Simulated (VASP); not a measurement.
# LiNbO3 (R3c) in VASP: further runs, part 2 of 2

VASP 6.6.1. The steps go on from the part before.

## Step 5: Single point, LDA (11.05 Å³/atom)

This run uses another cell than the first one, of 11.05 Å³/atom.

INCAR reads:

```
SYSTEM = LiNbO3
ALGO = Normal
EDIFF = 1E-6
ENCUT = 520
ISIF = 2
ISMEAR = 0
LASPH = .TRUE.
LCHARG = .TRUE.
LELF = .TRUE.
LREAL = .FALSE.
LUSENCCL = .FALSE.
LVHAR = .TRUE.
LWAVE = .FALSE.
NBANDS = 45
NELM = 80
PREC = Accurate
SIGMA = 0.01
```

KPOINTS reads:

```
k-points
0
G
  3 3 3
  0 0 0
```

POSCAR reads:

```
LiNbO3
1.0
    2.6096959924      1.5067086820      4.6838359244
   -2.6096959924      1.5067086820      4.6838359244
    0.0000000000     -3.0134173691      4.6838359228
Li Nb O
2 2 6
Direct
    0.7176089390      0.7176089390      0.7176089390
    0.2176089390      0.2176089390      0.2176089390
    0.9994142215      0.9994142215      0.9994142215
    0.4994142215      0.4994142215      0.4994142215
    0.2784576099      0.6478447494      0.8848594803
    0.6478447494      0.8848594803      0.2784576099
    0.8848594803      0.2784576099      0.6478447494
    0.3848594803      0.1478447494      0.7784576099
    0.7784576099      0.3848594803      0.1478447494
    0.1478447494      0.7784576099      0.3848594803
```

Potentials or basis: VASP PAW LDA potentials, release 64 (Li_sv, Nb_sv, O).

On the command line:

```bash
> cat potpaw_LDA.64/Li_sv/POTCAR potpaw_LDA.64/Nb_sv/POTCAR potpaw_LDA.64/O/POTCAR > POTCAR
> mpirun -np 1 vasp_std > vasp.out
```

OUTCAR:

```text
SYSTEM = LiNbO3
   EDIFF = 1E-6
   ENCUT = 520
   ISIF = 2
   ISMEAR = 0
   LASPH = .TRUE.
   LREAL = .FALSE.
   NELM = 80
   PREC = Accurate

 ion  position               nearest neighbor table
   1  0.718  0.718  0.718-  10 2.13   9 2.13   8 2.13   5 2.26   7 2.26   6 2.26
   2  0.218  0.218  0.218-   5 2.13   7 2.13   6 2.13  10 2.26   9 2.26   8 2.26
   3  0.999  0.999  0.999-   6 1.88   7 1.88   5 1.88   8 2.17  10 2.17   9 2.17
   4  0.499  0.499  0.499-   8 1.88   9 1.88  10 1.88   6 2.17   5 2.17   7 2.17
   5  0.278  0.648  0.885-   3 1.88   2 2.13   4 2.17   1 2.26
   6  0.648  0.885  0.278-   3 1.88   2 2.13   4 2.17   1 2.26
   7  0.885  0.278  0.648-   3 1.88   2 2.13   4 2.17   1 2.26
   8  0.385  0.148  0.778-   4 1.88   1 2.13   3 2.17   2 2.26
   9  0.778  0.385  0.148-   4 1.88   1 2.13   3 2.17   2 2.26
  10  0.148  0.778  0.385-   4 1.88   1 2.13   3 2.17   2 2.26

  LATTYP: Found a trigonal (rhomboedric) cell.
 ALAT       =     5.5694706384
 COS(alpha) =     0.5608812359

  Lattice vectors:

[... 187 lines left out ...]
      1     -50.9081      2.00000
      2     -50.8950      2.00000
      3     -38.6892      2.00000
      4     -38.6867      2.00000
      5     -27.3800      2.00000
      6     -27.3800      2.00000
[... 277 lines left out ...]
     44      11.8890      0.00000
     45      12.3812      0.00000

------------------------ aborting loop because EDIFF is reached ----------------------------------------

  FORCE on cell =-STRESS in cart. coord.  units (eV):
  Direction    XX          YY          ZZ          XY          YZ          ZX
  --------------------------------------------------------------------------------------
  -------------------------------------------------------------------------------------
  Total       -6.7988322     -6.7988322     -6.8464582      0.0000000      0.0000000      0.0000000
  in kB      -98.5763582    -98.5763582    -99.2668887      0.0000000      0.0000000      0.0000000
  external PRESSURE =     -98.8065350 kB  Pullay stress =       0.0000000 kB

 VOLUME and BASIS-vectors are now :
 -----------------------------------------------------------------------------
  energy-cutoff  :      520.00
  volume of cell :      110.50
      direct lattice vectors                 reciprocal lattice vectors
     2.609695992  1.506708682  4.683835924     0.191593198  0.110616384  0.071166740
    -2.609695992  1.506708682  4.683835924    -0.191593198  0.110616384  0.071166740
     0.000000000 -3.013417369  4.683835923     0.000000000 -0.221232768  0.071166740

 POSITION                                       TOTAL-FORCE (eV/Angst)
 -----------------------------------------------------------------------------------
      0.00000     -0.00000     10.08349        -0.000000      0.000000     -0.019999
      0.00000     -0.00000      3.05773        -0.000000      0.000000     -0.019999
      0.00000     -0.00000     14.04328        -0.000000     -0.000000      0.218132
      0.00000     -0.00000      7.01752        -0.000000     -0.000000      0.218132
     -0.96399     -1.27078      8.48318        -0.062099      0.130751     -0.066044
     -0.61854      1.47023      8.48318         0.144283     -0.011596     -0.066044
      1.58252     -0.19945      8.48318        -0.082184     -0.119155     -0.066044
      0.61854     -1.54319      6.14127        -0.144283     -0.011596     -0.066044
      1.02717      1.30726      6.14127         0.082184     -0.119155     -0.066044
     -1.64571      0.23593      6.14127         0.062099      0.130751     -0.066044
 -----------------------------------------------------------------------------------
    total drift:                               -0.000000      0.000000     -0.001032

  FREE ENERGIE OF THE ION-ELECTRON SYSTEM (eV)
  ---------------------------------------------------
  free  energy   TOTEN  =       -87.3287629793 eV

  energy  without entropy=      -87.3287629793  energy(sigma->0) =      -87.32876298
```

stdout:

```text
Offloading initialized ...    1 GPUs detected
 POSCAR found type information on POSCAR LiNbO
 POSCAR found :  3 types and      10 ions
 scaLAPACK will be used selectively (only on CPU)
 LDA part: xc-table for (Slater(with rela. corr.)+CA(PZ))
 , standard interpolation
 POSCAR, INCAR and KPOINTS ok, starting setup
 FFT: planning ... GRIDC
 FFT: planning ... GRID_SOFT
 FFT: planning ... GRID
 WAVECAR not read
 entering main loop
```

Wall time 26 s (1 × NVIDIA H100 80GB with 1 thread of AMD EPYC 7R13 (Zen 3), shared host); peak memory 1.2 GiB.

What came out:

```yaml
Free_energy: -87.3288 eV
Largest_force: 0.218 eV/Å
Band_gap_on_the_k_mesh: 3.52 eV
```

Forces in eV/Å, atoms in the order of the input:
```
Li   0.000  0.000 -0.020
Li   0.000  0.000 -0.020
Nb   0.000  0.000  0.218
Nb   0.000  0.000  0.218
O   -0.062  0.131 -0.066
O    0.144 -0.012 -0.066
O   -0.082 -0.119 -0.066
O   -0.144 -0.012 -0.066
O    0.082 -0.119 -0.066
O    0.062  0.131 -0.066
```

Levels at points of the mesh, in eV from the valence-band top:
```
           k point  band 32  band 33  band 34  band 35  band 36  band 37
(0.00, 0.00, 0.00)    -0.46     0.00     0.00     3.52     3.52     4.00
```

Caveat: the k points lie up to 0.49 Å⁻¹ apart; the cutoff is under 1.25 times the usual one of these potentials, so pressure, stress and relaxed cells hold a basis-set (Pulay) error.

## Step 6: Overview

| cell | gap on the mesh (eV) | largest force (eV/Å) |
| --- | --- | --- |
| a = 5.346 Å, angles 55.9°, 10 atoms, atomic positions A | 3.64 | 0.23 |
| a = 5.423 Å, angles 55.9°, 10 atoms, atomic positions B | 3.61 | 0.22 |
| a = 5.497 Å, angles 55.9°, 10 atoms, atomic positions C | 3.57 | 0.21 |
| a = 5.569 Å, angles 55.9°, 10 atoms, atomic positions D | 3.52 | 0.22 |

Alike in all rows: task single point; level LDA; potentials or basis VASP PAW LDA potentials, release 64 (Li_sv, Nb_sv, O); no spin polarisation; k mesh 3 × 3 × 3; cutoff (eV) 520; smearing gaussian 0.01 eV.

Caveats: all runs use coarse meshes; the cutoff is under 1.25 times the usual one of these potentials, so pressure, stress and relaxed cells hold a basis-set (Pulay) error.

Absolute energies hang on the potentials; compare differences alone.
